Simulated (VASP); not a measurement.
# YHg (P4mm) in VASP: a series of runs

The runs below take YHg through single point, with PBEsol.

Everything below comes from runs of VASP 6.6.1. Logs are shortened: lines on timing, memory, paths and dates and some standing lists are left out, and cuts for length are marked.

## (1) The cell of the first run

It takes space group P4mm (No. 99, tetragonal). Conventional cell: a = 3.682 Å, b = 3.682 Å, c = 3.682 Å, α = 90.00°, β = 90.00°, γ = 90.00°. Y (site symmetry 4mm) has 8 Hg at 3.08 to 3.31 Å and 6 Y at 3.68 Å within 4.1 Å. Within 4.1 Å of Hg (site symmetry 4mm) lie 8 Y at 3.08 to 3.31 Å and 6 Hg at 3.68 Å.

## (2) Single point, PBEsol (all Y atoms moved -0.200 Å, as atom 1 along Cartesian [0 0 1])

INCAR

```
PREC = Accurate ; ENCUT = 520
EDIFF = 1E-6 ; ISMEAR = 0
SIGMA = 0.15 ; LREAL = F
LASPH = T ; NELM = 60
ALGO = Fast ; ISIF = 2
LWAVE = F ; LCHARG = F
GGA = PS ; NBANDS = 18
```

KPOINTS

```
regular mesh
0
Gamma
  14 14 14
```

POSCAR

```
YHg
1.0
    3.6820000000      0.0000000000      0.0000000000
    0.0000000000      3.6820000000      0.0000000000
    0.0000000000      0.0000000000      3.6820000000
Y Hg
1 1
Direct
    0.5000000000      0.5000000000      0.4456816947
    0.0000000000      0.0000000000      0.0000000000
```

Potentials or basis: VASP PAW PBE potentials, release 64 (Y_sv, Hg).

The run is started by

```console
$ cat potpaw_PBE.64/Y_sv/POTCAR potpaw_PBE.64/Hg/POTCAR > POTCAR
$ mpirun -np 1 vasp_std > vasp.out
```

OUTCAR:

```text
PREC = Accurate
   ENCUT = 520
   EDIFF = 1E-6
   ISMEAR = 0
   LREAL = F
   LASPH = T
   NELM = 60
   ISIF = 2
   GGA = PS

 ion  position               nearest neighbor table
   1  0.500  0.500  0.446-   2 3.08   2 3.08   2 3.08   2 3.08   2 3.31   2 3.31   2 3.31   2 3.31

   2  0.000  0.000  0.000-   1 3.08   1 3.08   1 3.08   1 3.08   1 3.31   1 3.31   1 3.31   1 3.31

  LATTYP: Found a simple cubic cell.
 ALAT       =     3.6820000000

  Lattice vectors:

 A1 = (   3.6820000000,   0.0000000000,   0.0000000000)
 A2 = (   0.0000000000,   3.6820000000,   0.0000000000)
 A3 = (   0.0000000000,   0.0000000000,   3.6820000000)

Analysis of symmetry for initial positions (statically):
=====================================================================
 Subroutine PRICEL returns:
 Original cell was already a primitive cell.

 Routine SETGRP: Setting up the symmetry group for a
 simple cubic supercell.

 Subroutine GETGRP returns: Found  8 space group operations
 (whereof  8 operations were pure point group operations)
 out of a pool of 48 trial point group operations.

The static configuration has the point symmetry C_4v.

Analysis of symmetry for dynamics (positions and initial velocities):
=====================================================================
 Subroutine PRICEL returns:
 Original cell was already a primitive cell.

 Routine SETGRP: Setting up the symmetry group for a
 simple cubic supercell.

 Subroutine GETGRP returns: Found  8 space group operations
 (whereof  8 operations were pure point group operations)
 out of a pool of 48 trial point group operations.

The dynamic configuration has the point symmetry C_4v.

 Subroutine INISYM returns: Found  8 space group operations
 (whereof  8 operations are pure point group operations),
 and found     1 'primitive' translations

----------------------------------------------------------------------------------------

                                     Primitive cell

  volume of cell :      49.9173

  direct lattice vectors                    reciprocal lattice vectors
     3.682000000  0.000000000  0.000000000     0.271591526  0.000000000  0.000000000
     0.000000000  3.682000000  0.000000000     0.000000000  0.271591526  0.000000000
     0.000000000  0.000000000  3.682000000     0.000000000  0.000000000  0.271591526

  length of vectors
     3.682000000  3.682000000  3.682000000     0.271591526  0.271591526  0.271591526

  position of ions in fractional coordinates (direct lattice)
     0.500000000  0.500000000  0.445681695
     0.000000000  0.000000000  0.000000000

  ion indices of the primitive-cell ions
   primitive index   ion index
                 1           1
                 2           2

----------------------------------------------------------------------------------------

 KPOINTS: regular mesh

Automatic generation of k-mesh.
 Grid dimensions read from file:
 generate k-points for:   14   14   14

 Generating k-lattice:

  Cartesian coordinates                     Fractional coordinates (reciprocal lattice)
     0.019399395  0.000000000  0.000000000     0.071428571  0.000000000  0.000000000
     0.000000000  0.019399395  0.000000000     0.000000000  0.071428571  0.000000000
     0.000000000  0.000000000  0.019399395     0.000000000  0.000000000  0.071428571

  Length of vectors
     0.019399395  0.019399395  0.019399395

  Shift w.r.t. Gamma in fractional coordinates (k-lattice)
     0.000000000  0.000000000  0.000000000

 Subroutine IBZKPT returns following result:
 ===========================================

 Found    288 irreducible k-points:

 Following reciprocal coordinates:
            Coordinates               Weight
  0.000000  0.000000  0.000000      1.000000
  0.071429  0.000000  0.000000      4.000000
  0.000000  0.000000  0.071429      2.000000
  0.142857  0.000000  0.000000      4.000000
  0.000000  0.000000  0.142857      2.000000
  0.214286  0.000000  0.000000      4.000000
[... 16 lines left out ...]
  0.071429  0.000000  0.214286      8.000000
  0.285714  0.071429  0.000000      8.000000
 [... further k-points ...]
   k-points           NKPTS =    288   k-points in BZ     NKDIM =    288   number of bands    NBANDS=     18
   number of dos      NEDOS =    301   number of ions     NIONS =      2
   total plane-waves  NPLWV =  21952
   dimension x,y,z NGX =    28 NGY =   28 NGZ =   28
   dimension x,y,z NGXF=    56 NGYF=   56 NGZF=   56
   ions per type =               1   1
   NGX,Y,Z   is equivalent  to a cutoff of  12.64, 12.64, 12.64 a.u.
   NGXF,Y,Z  is equivalent  to a cutoff of  25.28, 25.28, 25.28 a.u.
 SYSTEM =  unknown system
   PREC   = accura    normal or accurate (medium, high low for compatibility)
   ISTART =      0    job   : 0-new  1-cont  2-samecut
   ICHARG =      2    charge: 1-file 2-atom 10-const
   ISPIN  =      1    spin polarized calculation?
   LNONCOLLINEAR =      F non collinear calculations
   LSORBIT =      F    spin-orbit coupling
   LASPH  =      T    aspherical Exc in radial PAW
   ENCUT  =  520.0 eV  38.22 Ry    6.18 a.u.   6.85  6.85  6.85*2*pi/ulx,y,z
   NELM   =     60;   NELMIN=  2; NELMDL= -5     # of ELM steps
   EDIFF  = 0.1E-05   stopping-criterion for ELM
   LREAL  =      F    real-space projection
   EDIFFG = 0.1E-04   stopping-criterion for IOM
   NSW    =      0    number of steps for IOM
   IBRION =     -1    ionic relax: 0-MD 1-quasi-New 2-CG
   NFREE  =      0    steps in history (QN), initial steepest desc. (CG)
   ISIF   =      2    stress and relaxation
   ISYM   =      2    0-nonsym 1-usesym 2-fastsym
   POTIM  = 0.5000    time-step for ionic-motion
   TEBEG  =    0.0;   TEEND  =   0.0 temperature during run
   PSTRESS=    0.0 pullay stress
   NELECT =      23.0000    total number of electrons
   NUPDOWN=      -1.0000    fix difference up-down
   EMIN   =  10.00;   EMAX   =-10.00  energy-range for DOS
   EFERMI =   0.00;   METHOD = LEGACY
   ISMEAR =     0;   SIGMA  =   0.15  broadening in eV -4-tet -1-fermi 0-gaus
   EFERMI_NEDOS =   21; number of points for ismear=-14 and -15
   IALGO  =     68    algorithm
   IMIX   =      4    mixing-type and parameters
     AMIX     =   0.40;   BMIX     =  1.00
     AMIX_MAG =   1.60;   BMIX_MAG =  1.00
  volume/ion in A,a.u.               =      24.96       168.43
  Fermi-wavevector in a.u.,A,eV,Ry     =   1.264446  2.389457 21.753321  1.598824
  Thomas-Fermi vector in A             =   2.397751
   LORBIT       =      0    0 simple, 1 ext, 2 COOP (PROOUT), +10 PAW based schemes
   GGA     = PS    functional components
   LHFCALC =     F    Hartree Fock is set to
   AEXX    =    0.0000 exact exchange contribution
   IVDW    =     0    specifies the selected vdW correction
   LEPSILON=     F    determine dielectric tensor
   LRPA    =     F    only Hartree local field effects (RPA)
 non-spin polarized calculation
 RMM-DIIS sequential band-by-band and
 Gauss-broadening in eV      SIGMA  =   0.15
  energy-cutoff  :      520.00
  volume of cell :       49.92
 maximum number of plane-waves:      1376
 NGX is ok and might be reduce to    28
   NGX = 13   NGY = 13   NGZ = 13

 number of electron      23.0000003 magnetization

 Free energy of the ion-electron system (eV)
  ---------------------------------------------------
  ext. energy  EPLUGINS =         0.00000000
  ---------------------------------------------------
  free energy    TOTEN  =        -8.58013776 eV

  energy without entropy =       -8.55749205  energy(sigma->0) =       -8.56881491

 E-fermi :   3.8723     XC(G=0): -10.7453

 val. band max:        3.8701530462   @ k =   0.0000   0.2143   0.2143
 cond. band min:       3.8764461727   @ k =   0.2143   0.2143   0.2857
 fundamental gap:      0.0062931265
 Fermi energy:         3.8722768042

 k-point     1 :       0.0000    0.0000    0.0000
  band No.  band energies     occupation
      1     -39.1875      2.00000
      2     -19.0961      2.00000
      3     -19.0961      2.00000
      4     -19.0826      2.00000
      5      -4.1313      2.00000
      6      -3.9175      2.00000
[... 10 lines left out ...]
     17       8.4081      0.00000
     18       8.5767      0.00000

 k-point     2 :       0.0714    0.0000    0.0000
  band No.  band energies     occupation
      1     -39.1867      2.00000
      2     -19.1098      2.00000
      3     -19.0953      2.00000
      4     -19.0816      2.00000
      5      -4.0587      2.00000
      6      -3.8969      2.00000
[... 10 lines left out ...]
     17       8.9531      0.00000
     18       9.0537      0.00000

 k-point     3 :       0.0000    0.0000    0.0714
  band No.  band energies     occupation
      1     -39.1867      2.00000
      2     -19.0961      2.00000
      3     -19.0952      2.00000
      4     -19.0952      2.00000
      5      -4.0605      2.00000
      6      -3.9101      2.00000
[... 10 lines left out ...]
     17       8.9221      0.00000
     18       8.9221      0.00000

 k-point     4 :       0.1429    0.0000    0.0000
  band No.  band energies     occupation
      1     -39.1844      2.00000
      2     -19.1477      2.00000
      3     -19.0928      2.00000
      4     -19.0790      2.00000
      5      -3.8941      2.00000
      6      -3.8610      2.00000
[... 375 lines left out ...]
      4     -19.0879      2.00000
      5      -3.8289      2.00000
      6      -3.7385      2.00000
[... 10 lines left out ...]
     17      10.2004      0.00000
     18      10.8713      0.00000

 k-point    23 :       0.0714    0.0000    0.2143
  band No.  band energies     occupation
      1     -39.1803      2.00000
      2     -19.1858      2.00000
      3     -19.1021      2.00000
      4     -19.0882      2.00000
      5      -3.8419      2.00000
      6      -3.7384      2.00000
[... 10 lines left out ...]
     17      10.1898      0.00000
     18      10.8096      0.00000

 k-point    24 :       0.2857    0.0714    0.0000
  band No.  band energies     occupation
      1     -39.1765      2.00000
      2     -19.2594      2.00000
      3     -19.0980      2.00000
      4     -19.0697      2.00000
      5      -3.7890      2.00000
      6      -3.6550      2.00000
[... 10 lines left out ...]
     17      11.0792      0.00000
     18      11.6420      0.00000

 [... further k-points ...]
[... 5 lines left out ...]
  --------------------------------------------------------------------------------------
  -------------------------------------------------------------------------------------
  Total       -0.0509798     -0.0509798     -0.1688811      0.0000000      0.0000000      0.0000000
  in kB       -1.6362796     -1.6362796     -5.4205107      0.0000000      0.0000000      0.0000000
  external PRESSURE =      -2.8976900 kB  Pullay stress =       0.0000000 kB

 VOLUME and BASIS-vectors are now :
 -----------------------------------------------------------------------------
  energy-cutoff  :      520.00
  volume of cell :       49.92
      direct lattice vectors                 reciprocal lattice vectors
     3.682000000  0.000000000  0.000000000     0.271591526  0.000000000  0.000000000
     0.000000000  3.682000000  0.000000000     0.000000000  0.271591526  0.000000000
     0.000000000  0.000000000  3.682000000     0.000000000  0.000000000  0.271591526

 POSITION                                       TOTAL-FORCE (eV/Angst)
 -----------------------------------------------------------------------------------
      1.84100      1.84100      1.64100        -0.000000      0.000000      0.427295
      0.00000      0.00000      0.00000         0.000000     -0.000000     -0.427295
 -----------------------------------------------------------------------------------
    total drift:                               -0.000000      0.000000     -0.000169

  FREE ENERGIE OF THE ION-ELECTRON SYSTEM (eV)
  ---------------------------------------------------
  free  energy   TOTEN  =        -8.5801377603 eV

  energy  without entropy=       -8.5574920523  energy(sigma->0) =       -8.56881491
```

It took 2 min on 1 thread of Intel Xeon 6975P-C (Granite Rapids), shared host; peak memory 0.41 GiB.

Results:

```
Free energy            : -8.5801 eV
Pressure               : -0.3 GPa
Largest force          : 0.427 eV/Å
Band gap on the k mesh : zero (an odd number of electrons rules out a gap without spin polarisation)
```

Forces on the atoms (eV/Å):
```
Y    0.000  0.000  0.427
Hg   0.000  0.000 -0.427
```

Levels at points of the mesh, in eV from the Fermi level:
```tsv
k point	band 8	band 9	band 10	band 11	band 12	band 13	band 14	band 15
(0.00, 0.00, 0.00)	-7.21	-7.18	-7.18	0.14	0.28	3.74	3.74	3.84
(0.50, 0.00, 0.00)	-7.31	-7.13	-5.00	-3.63	0.08	1.06	1.15	3.65
(0.00, 0.00, 0.50)	-7.29	-7.15	-5.04	-3.60	0.06	1.07	1.07	3.61
(0.50, 0.50, 0.00)	-7.43	-6.79	-4.60	-0.54	-0.54	0.50	2.81	2.81
(0.00, 0.50, 0.50)	-7.45	-6.78	-4.52	-0.61	-0.57	0.63	2.82	2.91
(0.50, 0.50, 0.50)	-6.77	-6.76	-2.47	-1.97	-1.97	-1.45	4.91	4.92
```

Caveat: the cell differs from its parent crystal (all Y atoms moved -0.200 Å, as atom 1 along Cartesian [0 0 1]); the PAW data sets were made with another functional, which shifts forces and pressure a little; spin-orbit coupling is left out, which moves the levels of the heavy elements.

## (3) Single point, PBEsol (all Y atoms moved +0.150 Å, as atom 1 along Cartesian [0 0 1])

INCAR

```
  ALGO = Fast
  EDIFF = 1E-7
  ENCUT = 520
  GGA = PS
  ISIF = 2
  ISMEAR = 0
  LASPH = T
  LCHARG = F
  LREAL = F
  LWAVE = F
  NBANDS = 18
  NELM = 100
  PREC = Accurate
  SIGMA = 0.15
```

KPOINTS

```
k-points
0
Gamma
  14 14 14
```

Edit POSCAR of step 2 so:

```diff
@@ -8,3 +8,3 @@
 Direct
-    0.5000000000      0.5000000000      0.4456816947
+    0.5000000000      0.5000000000      0.5407387290
     0.0000000000      0.0000000000      0.0000000000
```

Potentials or basis: VASP PAW PBE potentials, release 64 (Y_sv, Hg).

The run is started by

```console
$ cat potpaw_PBE.64/Y_sv/POTCAR potpaw_PBE.64/Hg/POTCAR > POTCAR
$ mpirun -np 1 vasp_std > vasp.out
```

Wall time 2.5 min (1 thread of Intel Xeon 6975P-C (Granite Rapids), shared host); peak memory 0.41 GiB.

It converged, with:

```yaml
Free_energy: -8.5989 eV
Pressure: -0.6 GPa
Largest_force: 0.322 eV/Å
Band_gap_on_the_k_mesh: zero (an odd number of electrons rules out a gap without spin polarisation)
```

Forces in eV/Å, atoms in the order of the input:
```
Y    0.000  0.000 -0.322
Hg   0.000  0.000  0.322
```

Stress tensor (GPa, compression positive):
```
-0.52  0.00  0.00
 0.00 -0.52  0.00
 0.00  0.00 -0.73
```

Levels at points of the mesh, in eV from the Fermi level:
| k point | band 8 | band 9 | band 10 | band 11 | band 12 | band 13 | band 14 | band 15 |
| --- | --- | --- | --- | --- | --- | --- | --- | --- |
| (0.00, 0.00, 0.00) | -7.19 | -7.17 | -7.17 | 0.18 | 0.27 | 3.77 | 3.77 | 3.83 |
| (0.50, 0.00, 0.00) | -7.30 | -7.12 | -5.00 | -3.65 | 0.05 | 1.05 | 1.10 | 3.62 |
| (0.00, 0.00, 0.50) | -7.29 | -7.13 | -5.02 | -3.62 | 0.04 | 1.06 | 1.06 | 3.60 |
| (0.50, 0.50, 0.00) | -7.43 | -6.78 | -4.58 | -0.55 | -0.55 | 0.50 | 2.83 | 2.83 |
| (0.00, 0.50, 0.50) | -7.44 | -6.77 | -4.53 | -0.59 | -0.56 | 0.58 | 2.84 | 2.89 |
| (0.50, 0.50, 0.50) | -6.76 | -6.75 | -2.35 | -1.99 | -1.99 | -1.58 | 4.90 | 4.91 |

Caveat: the cell differs from its parent crystal (all Y atoms moved +0.150 Å, as atom 1 along Cartesian [0 0 1]); the PAW data sets were made with another functional, which shifts forces and pressure a little; spin-orbit coupling is left out, which moves the levels of the heavy elements.

[end of part 1 of 3]
